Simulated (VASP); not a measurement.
# MnSb with r2SCAN + rVV10: from relaxation to properties, part 2 of 3

What structure does MnSb take at this level, and what are its properties? The start is a cell from a database of measured crystal structures.

VASP 6.6.1, plane waves and PAW; the level of theory is named at each step.

Still holding for the runs below: The magnetic order is the lowest of the few collinear ones that converged above; longer or canted patterns were not tried.

So far, moment of the cell, from the last line of the log (μB): step 2 (magnetic start: ferromagnetic) 7.32; step 8 (relaxing cell and atoms (r2SCAN + rVV10)) 7.51; step 9 (single point with fields (r2SCAN + rVV10)) 7.32.

The database entry behind the starting cell differs from later determinations by our own check (a about 0.5 % long), so it need not match the best structure at ambient conditions.

### Step 10. Bands along the symmetry lines (r2SCAN + rVV10)

Levels along the symmetry lines show where the bands peak and cross; KPOINTS_OPT computes them in the converged potential.

Contents of INCAR:

```
SYSTEM = MnSb
PREC = Accurate
ENCUT = 400
EDIFF = 1E-06
NELM = 100
ISMEAR = 0
SIGMA = 0.05
LREAL = .FALSE.
ALGO = Normal
METAGGA = R2SCAN
LUSE_VDW = .TRUE.
IVDW_NL = 2
BPARAM = 11.95
CPARAM = 0.0093
LASPH = .TRUE.
NBANDS = 39
ISPIN = 2
MAGMOM = 3.799 3.799 -0.184 -0.184
LMAXMIX = 4
LORBIT = 11
LWAVE = .FALSE.
LCHARG = .FALSE.
KPAR = 8
```

Contents of POSCAR:

```
MnSb
1.0
    4.1275446593      0.0000000000      0.0000000000
   -2.0637723296      3.5745585302      0.0000000000
    0.0000000000      0.0000000000      5.7966836512
Mn Sb
2 2
Direct
    0.0000000000      0.0000000000      0.0000000000
    0.0000000000      0.0000000000      0.5000000000
    0.3333333333      0.6666666667      0.2500000000
    0.6666666667      0.3333333333      0.7500000000
```

Contents of KPOINTS:

```
Automatic mesh
0
Gamma
8 8 5
0 0 0
```

Contents of KPOINTS_OPT:

```
Line mode
16
Line-mode
Reciprocal
  0.00000000   0.00000000   0.00000000 GAMMA
  0.50000000   0.00000000   0.00000000 M

  0.50000000   0.00000000   0.00000000 M
  0.33333333   0.33333333   0.00000000 K

  0.33333333   0.33333333   0.00000000 K
  0.00000000   0.00000000   0.00000000 GAMMA

  0.00000000   0.00000000   0.00000000 GAMMA
  0.00000000   0.00000000   0.50000000 A

  0.00000000   0.00000000   0.50000000 A
  0.50000000   0.00000000   0.50000000 L

  0.50000000   0.00000000   0.50000000 L
  0.33333333   0.33333333   0.50000000 H

  0.33333333   0.33333333   0.50000000 H
  0.00000000   0.00000000   0.50000000 A

  0.50000000   0.00000000   0.50000000 L
  0.50000000   0.00000000   0.00000000 M

  0.33333333   0.33333333   0.00000000 K
  0.33333333   0.33333333   0.50000000 H
```

The projector-augmented-wave data sets are Mn_pv and Sb (PBE family, release 64).

Command:

```sh
> mpirun -np 8 vasp_std
```

The job ended after 6 min (8 MPI ranks of Intel Xeon Platinum 8175M at 2.50GHz (Skylake/Cascade Lake), shared host; peak memory 3.3 GiB).

Spin-orbit coupling is off here; it can split and shift levels that hold much weight on Sb by tenths of an eV or more.

This step gave:

```
SCF cycles : 18
bands      : 39
pressure   : -0.8318 GPa
```

Spin up. Electronic bands along the path, in eV, zero at the Fermi level; # counts the bands kept in this run:

| point | #12 | #13 | #14 | #15 | #16 | #17 | #18 | #19 |
| --- | --- | --- | --- | --- | --- | --- | --- | --- |
| Γ | -1.55 | 0.38 | 0.38 | 1.99 | 1.99 | 2.66 | 3.14 | 4.45 |
| 0.47 of the way | -2.35 | -1.70 | -1.07 | 0.15 | 1.95 | 2.66 | 4.01 | 5.09 |
| M | -2.91 | -2.86 | -2.48 | -1.58 | 0.12 | 2.86 | 3.35 | 4.44 |
| 0.47 of the way | -2.98 | -2.86 | -2.40 | -0.94 | -0.09 | 1.20 | 2.67 | 4.43 |
| K | -2.85 | -2.45 | -1.21 | -1.21 | -0.35 | -0.35 | 1.78 | 6.93 |
| 0.47 of the way | -2.91 | -2.12 | -1.79 | 0.89 | 0.98 | 1.41 | 3.40 | 5.16 |
| Γ | -1.55 | 0.38 | 0.38 | 1.99 | 1.99 | 2.66 | 3.14 | 4.45 |
| 0.47 of the way | -1.65 | 0.74 | 0.74 | 1.29 | 1.91 | 1.91 | 3.51 | 4.95 |
| A | -0.95 | -0.95 | 1.50 | 1.50 | 1.50 | 1.50 | 4.58 | 4.58 |
| 0.47 of the way | -1.46 | -1.46 | 0.21 | 0.21 | 0.54 | 0.54 | 4.01 | 4.01 |
| L | -3.18 | -3.18 | -0.28 | -0.28 | 0.88 | 0.88 | 3.91 | 3.91 |
| 0.47 of the way | -3.04 | -3.04 | -1.60 | -1.60 | 2.14 | 2.14 | 4.54 | 4.54 |
| H | -2.65 | -2.65 | -2.56 | -2.56 | 2.84 | 2.84 | 5.60 | 5.60 |
| 0.47 of the way | -1.76 | -1.76 | -1.24 | -1.24 | 1.30 | 1.30 | 5.08 | 5.08 |
| A | -0.95 | -0.95 | 1.50 | 1.50 | 1.50 | 1.50 | 4.58 | 4.58 |
| jump to L | -3.18 | -3.18 | -0.28 | -0.28 | 0.88 | 0.88 | 3.91 | 3.91 |
| 0.47 of the way | -3.10 | -2.98 | -1.55 | -0.56 | 1.26 | 1.30 | 2.90 | 3.72 |
| M | -2.91 | -2.86 | -2.48 | -1.58 | 0.12 | 2.86 | 3.35 | 4.44 |
| jump to K | -2.85 | -2.45 | -1.21 | -1.21 | -0.35 | -0.35 | 1.78 | 6.93 |
| 0.53 of the way | -2.88 | -2.88 | -2.09 | -2.09 | 1.35 | 1.35 | 3.44 | 7.07 |
| H | -2.65 | -2.65 | -2.56 | -2.56 | 2.84 | 2.84 | 5.60 | 5.60 |

Of the projections kept (Mn, Sb), the largest for each band there, as a share of the weight inside these atoms' spheres; weight between the spheres isn't counted:

| point | #12 | #13 | #14 | #15 | #16 | #17 | #18 | #19 |
| --- | --- | --- | --- | --- | --- | --- | --- | --- |
| Γ | Mn 0.95 | Sb 0.75 | Sb 0.75 | Sb 0.51 | Sb 0.51 | Sb 0.96 | Sb 0.63 | Mn 0.58 |
| M | Mn 1.00 | Mn 0.99 | Sb 0.75 | Mn 0.81 | Mn 0.79 | Sb 0.60 | Mn 0.73 | Sb 0.55 |
| K | Mn 0.99 | Sb 0.62 | Mn 0.64 | Mn 0.64 | Mn 0.65 | Mn 0.65 | Mn 0.89 | Sb 0.60 |
| Γ | Mn 0.95 | Sb 0.75 | Sb 0.75 | Sb 0.51 | Sb 0.51 | Sb 0.96 | Sb 0.63 | Mn 0.58 |
| A | Sb 0.57 | Sb 0.57 | Sb 0.58 | Sb 0.58 | Sb 0.58 | Sb 0.58 | Mn 0.58 | Mn 0.58 |
| L | Mn 0.98 | Mn 0.98 | Mn 0.57 | Mn 0.57 | Mn 0.52 | Mn 0.52 | Sb 0.53 | Sb 0.53 |

Spin down. Electronic bands along the path, in eV, zero at the Fermi level; # counts the bands kept in this run:

| point | #3 | #4 | #5 | #6 | #7 | #8 | #9 | #10 |
| --- | --- | --- | --- | --- | --- | --- | --- | --- |
| Γ | -2.66 | -0.70 | 0.29 | 0.29 | 0.44 | 0.44 | 0.72 | 0.72 |
| 0.47 of the way | -2.67 | -2.61 | -1.25 | -0.72 | -0.47 | 0.94 | 1.10 | 1.43 |
| M | -3.26 | -2.60 | -2.56 | -2.19 | -0.84 | 1.09 | 1.25 | 1.35 |
| 0.47 of the way | -3.41 | -3.14 | -2.54 | -2.35 | -0.13 | 1.16 | 1.30 | 1.30 |
| K | -3.75 | -2.71 | -2.71 | -2.60 | 0.25 | 1.11 | 1.21 | 1.21 |
| 0.47 of the way | -3.81 | -2.72 | -1.82 | -1.25 | -0.18 | 1.09 | 1.29 | 1.37 |
| Γ | -2.66 | -0.70 | 0.29 | 0.29 | 0.44 | 0.44 | 0.72 | 0.72 |
| 0.47 of the way | -2.46 | -0.70 | -0.68 | -0.68 | 0.58 | 0.58 | 1.32 | 1.42 |
| A | -1.77 | -1.77 | -1.77 | -1.77 | 1.04 | 1.04 | 1.04 | 1.04 |
| 0.47 of the way | -2.02 | -2.02 | -1.66 | -1.66 | 0.68 | 0.68 | 1.14 | 1.14 |
| L | -2.32 | -2.32 | -1.82 | -1.82 | 0.65 | 0.65 | 1.44 | 1.44 |
| 0.47 of the way | -3.36 | -3.36 | -1.47 | -1.47 | 0.79 | 0.79 | 1.36 | 1.36 |
| H | -4.61 | -4.61 | -1.36 | -1.36 | 0.93 | 0.93 | 1.26 | 1.26 |
| 0.47 of the way | -2.73 | -2.73 | -1.50 | -1.50 | 0.77 | 0.77 | 1.11 | 1.11 |
| A | -1.77 | -1.77 | -1.77 | -1.77 | 1.04 | 1.04 | 1.04 | 1.04 |
| jump to L | -2.32 | -2.32 | -1.82 | -1.82 | 0.65 | 0.65 | 1.44 | 1.44 |
| 0.47 of the way | -2.61 | -2.47 | -2.22 | -1.70 | -0.32 | 1.21 | 1.29 | 1.33 |
| M | -3.26 | -2.60 | -2.56 | -2.19 | -0.84 | 1.09 | 1.25 | 1.35 |
| jump to K | -3.75 | -2.71 | -2.71 | -2.60 | 0.25 | 1.11 | 1.21 | 1.21 |
| 0.53 of the way | -4.52 | -3.45 | -1.82 | -1.82 | 0.47 | 1.24 | 1.26 | 1.26 |
| H | -4.61 | -4.61 | -1.36 | -1.36 | 0.93 | 0.93 | 1.26 | 1.26 |

Of the projections kept (Mn, Sb), the largest for each band there, as a share of the weight inside these atoms' spheres; weight between the spheres isn't counted:

| point | #3 | #4 | #5 | #6 | #7 | #8 | #9 | #10 |
| --- | --- | --- | --- | --- | --- | --- | --- | --- |
| Γ | Mn 0.55 | Mn 0.97 | Sb 0.84 | Sb 0.84 | Mn 0.96 | Mn 0.96 | Mn 0.96 | Mn 0.96 |
| M | Sb 0.84 | Mn 0.52 | Sb 0.82 | Mn 0.63 | Mn 0.94 | Mn 0.98 | Mn 0.99 | Mn 1.00 |
| K | Sb 0.59 | Sb 0.67 | Sb 0.67 | Sb 0.69 | Mn 0.96 | Mn 0.93 | Mn 0.97 | Mn 0.97 |
| Γ | Mn 0.55 | Mn 0.97 | Sb 0.84 | Sb 0.84 | Mn 0.96 | Mn 0.96 | Mn 0.96 | Mn 0.96 |
| A | Mn 0.56 | Mn 0.56 | Mn 0.56 | Mn 0.56 | Mn 0.97 | Mn 0.97 | Mn 0.97 | Mn 0.97 |
| L | Sb 0.56 | Sb 0.56 | Mn 0.56 | Mn 0.56 | Mn 0.94 | Mn 0.94 | Mn 0.98 | Mn 0.98 |

At these settings, which differ from those of the relaxation, the cell is under a tension of 0.8 GPa.

### Step 11. Total and projected DOS (r2SCAN + rVV10)

A density of states needs more k-points than a total energy, and tetrahedra (ISMEAR = -5) or a smearing that fits the mesh; LORBIT projects the states on the PAW spheres. The mesh is finer than in the run before.

Changes to INCAR since step 10:

```diff
@@ -5,3 +5,3 @@
 NELM = 100
-ISMEAR = 0
+ISMEAR = -5
 SIGMA = 0.05
@@ -23 +23,2 @@
 KPAR = 8
+NEDOS = 2001
```

POSCAR is that of step 10.

Contents of KPOINTS:

```
Automatic mesh
0
Gamma
11 11 7
0 0 0
```

Command:

```sh
> mpirun -np 8 vasp_std
```

The job ended after 4.5 min (8 MPI ranks; peak memory 4 GiB).

With tetrahedra the forces and stress of a metal are not exact derivatives of the energy.

This step gave:

```
SCF cycles                                           : 19
irreducible k-points                                 : 64
free energy (TOTEN)                                  : -81.0151 eV
Fermi energy                                         : 7.871 eV
pressure                                             : -0.3980 GPa
moment of the cell, from the last line of the log    : 7.419 μB
DOS at the Fermi level, one point of the energy grid : 1.551 states/eV/cell
```

The density of states has structure finer than the step of the table below, so its rows give means over 0.5 eV, whole bins alone (the curve runs from -12.0 to 4.75 eV). Peaks (eV: height): total up -4.26: 5.14, -3.96: 7.34, -3.72: 6.90, -3.49: 8.47; total down 1.29: 7.12, 1.44: 8.30, 2.13: 5.65, 2.60: 3.49; Mn d up -3.96: 5.51, -3.72: 5.19, -3.49: 7.11, -3.03: 4.31; Mn d down 1.29: 5.58, 1.44: 6.41, 2.13: 4.88, 2.60: 2.53; Sb p up -4.50: 0.337, -4.26: 0.361, -3.96: 0.376, 2.13: 0.349.

States under -12.0 eV and over 4.8 eV are left out. Table of density of states by energy, zero at the Fermi level; means over each step; 7 of 12 lines; values in states/eV/cell:

| energy (eV) | total up | total down | Mn d up | Mn d down | Sb p up | Sb p down | Mn p up |
| --- | --- | --- | --- | --- | --- | --- | --- |
| -11.5 | 0.261 | 0.338 | 3.4e-4 | 4.9e-4 | 0.00187 | 0.00269 | 0.00213 |
| -11.0 | 0.380 | 0.458 | 0.00187 | 0.00181 | 0.00367 | 0.00443 | 0.00503 |
| -10.5 | 0.556 | 0.785 | 0.00647 | 0.00624 | 0.00573 | 0.00659 | 0.0104 |
| -10.0 | 0.958 | 1.13 | 0.0233 | 0.0221 | 0.00687 | 0.00567 | 0.0218 |
| -9.5 | 1.40 | 1.08 | 0.0811 | 0.0313 | 0.00572 | 0.00403 | 0.0241 |
| -9.0 | 0.348 | 0.0115 | 0.0194 | 2.7e-4 | 9.4e-4 | 1.0e-5 | 0.00759 |
| -8.5 | 0 | 0 | 0 | 0 | 0 | 0 | 0 |
| -8.0 | 0 | 0 | 0 | 0 | 0 | 0 | 0 |
| -7.5 | 0 | 0 | 0 | 0 | 0 | 0 | 0 |
| -7.0 | 0 | 0 | 0 | 0 | 0 | 0 | 0 |
| -6.5 | 9.4e-5 | 0 | 9.0e-6 | 0 | 1.4e-5 | 0 | 0 |
| -6.0 | 0.665 | 0.0165 | 0.103 | 4.4e-4 | 0.109 | 0.00372 | 0.0107 |
| -5.5 | 1.41 | 0.797 | 0.318 | 0.0269 | 0.234 | 0.177 | 0.0300 |
| -5.0 | 1.44 | 1.08 | 0.576 | 0.0450 | 0.194 | 0.258 | 0.0247 |
| -4.5 | 3.01 | 0.800 | 1.87 | 0.0475 | 0.264 | 0.195 | 0.0323 |
| -4.0 | 4.58 | 0.911 | 3.33 | 0.0646 | 0.256 | 0.225 | 0.0518 |
| -3.5 | 6.65 | 0.909 | 5.40 | 0.0780 | 0.185 | 0.233 | 0.0677 |
| -3.0 | 3.59 | 1.35 | 2.97 | 0.156 | 0.102 | 0.359 | 0.0368 |
| -2.5 | 1.28 | 1.90 | 0.776 | 0.354 | 0.115 | 0.516 | 0.0425 |
| -2.0 | 1.33 | 1.71 | 0.687 | 0.421 | 0.163 | 0.443 | 0.0558 |
| -1.5 | 1.15 | 1.79 | 0.541 | 0.574 | 0.159 | 0.427 | 0.0456 |
| -1.0 | 0.867 | 0.515 | 0.316 | 0.192 | 0.148 | 0.102 | 0.0438 |
| -0.5 | 1.00 | 0.409 | 0.316 | 0.218 | 0.194 | 0.0347 | 0.0520 |
| 0.0 | 0.742 | 0.812 | 0.197 | 0.517 | 0.164 | 0.0370 | 0.0435 |
| 0.5 | 1.02 | 1.01 | 0.248 | 0.702 | 0.238 | 0.0225 | 0.0547 |
| 1.0 | 0.848 | 2.85 | 0.187 | 2.15 | 0.221 | 0.0359 | 0.0433 |
| 1.5 | 0.893 | 4.74 | 0.185 | 3.72 | 0.260 | 0.0652 | 0.0378 |
| 2.0 | 0.977 | 3.44 | 0.189 | 2.82 | 0.320 | 0.0902 | 0.0305 |
| 2.5 | 0.562 | 2.60 | 0.0950 | 1.92 | 0.192 | 0.146 | 0.0141 |
| 3.0 | 0.139 | 1.73 | 0.0130 | 1.12 | 0.0129 | 0.166 | 0.00676 |
| 3.5 | 0.558 | 1.65 | 0.0473 | 0.941 | 0.0442 | 0.232 | 0.0241 |
| 4.0 | 0.976 | 0.862 | 0.0771 | 0.447 | 0.0933 | 0.161 | 0.0502 |
| 4.5 | 1.09 | 0.338 | 0.0749 | 0.0957 | 0.115 | 0.0296 | 0.0620 |

The finer mesh and the other smearing move the Fermi level by -0.03 eV from the 8×8×5 run, a small shift, which tests the Fermi level alone. Of the states within 0.3 eV of the Fermi level, the largest shares in the PAW spheres are Mn d 46 % and Sb p 13 %. The rest lies in smaller channels or between the spheres.

### Step 12. Volume scan with r2SCAN + rVV10

An equation of state needs energies on both sides of the minimum, all on one mesh and cutoff.

Changes to INCAR since step 11:

```diff
@@ -5,3 +5,3 @@
 NELM = 100
-ISMEAR = -5
+ISMEAR = 0
 SIGMA = 0.05
@@ -15,3 +15,3 @@
 LASPH = .TRUE.
-NBANDS = 39
+NBANDS = 31
 ISPIN = 2
@@ -23,2 +23,2 @@
 KPAR = 8
-NEDOS = 2001
+ISIF = 2
```

Contents of POSCAR:

```
MnSb
1.0
    4.0432854114      0.0000000000      0.0000000000
   -2.0216427056      3.5015878810      0.0000000000
    0.0000000000      0.0000000000      5.6783507813
Mn Sb
2 2
Direct
    0.0000000000      0.0000000000      0.0000000000
    0.0000000000      0.0000000000      0.5000000000
    0.3333333333      0.6666666667      0.2500000000
    0.6666666667      0.3333333333      0.7500000000
```

Contents of KPOINTS:

```
Automatic mesh
0
Gamma
8 8 5
0 0 0
```

Command:

```sh
> mpirun -np 8 vasp_std
```

Run time: 2.3 min. Hardware: 8 MPI ranks; peak memory 3.1 GiB.

The scan keeps the cell's shape and the fractional positions fixed.

This step gave:

```yaml
scf_cycles: 16
bands: 31
irreducible_k_points: 30
free_energy_toten: -80.9656 eV
energy_at_zero_smearing: -80.9651 eV
fermi_energy: 8.633 eV
pressure: 3.929 GPa
moment_of_the_cell_from_the_last_line_of_the_log: 7.159 μB
```

Spin moment in the PAW sphere by atom:

| atom | spin moment in the PAW sphere (μB) |
| --- | --- |
| Mn1 | 3.69 |
| Mn2 | 3.69 |
| Sb3 | -0.17 |
| Sb4 | -0.17 |

The pressure here is 3.93 GPa.

### Step 13. Volume scan with r2SCAN + rVV10 (run 2)

INCAR is that of step 12.

Contents of POSCAR:

```
MnSb
1.0
    4.0717601904      0.0000000000      0.0000000000
   -2.0358800952      3.5262477630      0.0000000000
    0.0000000000      0.0000000000      5.7183404847
Mn Sb
2 2
Direct
    0.0000000000      0.0000000000      0.0000000000
    0.0000000000      0.0000000000      0.5000000000
    0.3333333333      0.6666666667      0.2500000000
    0.6666666667      0.3333333333      0.7500000000
```

KPOINTS is that of step 12.

Command:

```sh
> mpirun -np 8 vasp_std
```

Run time: 2.3 min. Hardware: 8 MPI ranks; peak memory 3.1 GiB; 18 min of CPU time.

This step gave:

```yaml
free_energy_toten: -81.0014 eV
energy_at_zero_smearing: -81.0009 eV
fermi_energy: 8.397 eV
pressure: 2.028 GPa
moment_of_the_cell_from_the_last_line_of_the_log: 7.189 μB
```

The pressure falls from 3.93 to 2.03 GPa.

The run ends at a pressure of 2.03 GPa.

### Step 14. Volume scan with r2SCAN + rVV10 (run 3)

INCAR is that of step 13.

Contents of POSCAR:

```
MnSb
1.0
    4.0998421826      0.0000000000      0.0000000000
   -2.0499210913      3.5505674816      0.0000000000
    0.0000000000      0.0000000000      5.7577785618
Mn Sb
2 2
Direct
    0.0000000000      0.0000000000      0.0000000000
    0.0000000000      0.0000000000      0.5000000000
    0.3333333333      0.6666666667      0.2500000000
    0.6666666667      0.3333333333      0.7500000000
```

KPOINTS is that of step 13.

Command:

```sh
> mpirun -np 8 vasp_std
```

Wall time 2.6 min (8 MPI ranks); peak memory 3.2 GiB.

The pressure falls from 2.03 to 0.29 GPa.

The run ends at a pressure of 0.29 GPa.

### Step 15. Volume scan with r2SCAN + rVV10 (run 4)

INCAR is that of step 14.

Contents of POSCAR:

```
MnSb
1.0
    4.1275446593      0.0000000000      0.0000000000
   -2.0637723296      3.5745585302      0.0000000000
    0.0000000000      0.0000000000      5.7966836512
Mn Sb
2 2
Direct
    0.0000000000      0.0000000000      0.0000000000
    0.0000000000      0.0000000000      0.5000000000
    0.3333333333      0.6666666667      0.2500000000
    0.6666666667      0.3333333333      0.7500000000
```

KPOINTS is that of step 14.

Command:

```sh
> mpirun -np 8 vasp_std
```

Elapsed: 3.4 min, on 8 MPI ranks; peak memory 3.2 GiB.

Spin moment in the PAW sphere by atom:

| atom | spin moment in the PAW sphere (μB) |
| --- | --- |
| Mn1 | 3.80 |
| Mn2 | 3.80 |
| Sb3 | -0.18 |
| Sb4 | -0.18 |

The pressure falls from 0.29 to -0.83 GPa, so it vanishes between these two volumes.

### Step 16. Volume scan with r2SCAN + rVV10 (run 5)

INCAR is that of step 15.

Contents of POSCAR:

```
MnSb
1.0
    4.1548801888      0.0000000000      0.0000000000
   -2.0774400943      3.5982317932      0.0000000000
    0.0000000000      0.0000000000      5.8350734034
Mn Sb
2 2
Direct
    0.0000000000      0.0000000000      0.0000000000
    0.0000000000      0.0000000000      0.5000000000
    0.3333333333      0.6666666667      0.2500000000
    0.6666666667      0.3333333333      0.7500000000
```

KPOINTS is that of step 15.

Command:

```sh
> mpirun -np 8 vasp_std
```

Run time: 3.3 min. Hardware: 8 MPI ranks; peak memory 3.2 GiB.

The pressure falls from -0.83 to -1.60 GPa.

The run ends at a pressure of -1.60 GPa.

(Part 2 of 3 ends here.)

[Lines on the potential files, build, host, timing and source positions are cut from VASP's logs without a mark.]

[Logs are printed without paths, hosts, clocks, repeated set-up lines and the standing remarks that a program may print on its own settings, such as how far it seeks lower states.]

[Hosts, paths, dates, database ids (printed as entryN), source tags and the programs' standing remarks are cut or masked in the printed files.]

[A measured line is paired with the nearest computed mode of its activity, which favours agreement.]

[In band tables of VASP the shares of atoms and orbitals are scaled to a sum of 1 inside the atoms' spheres.]
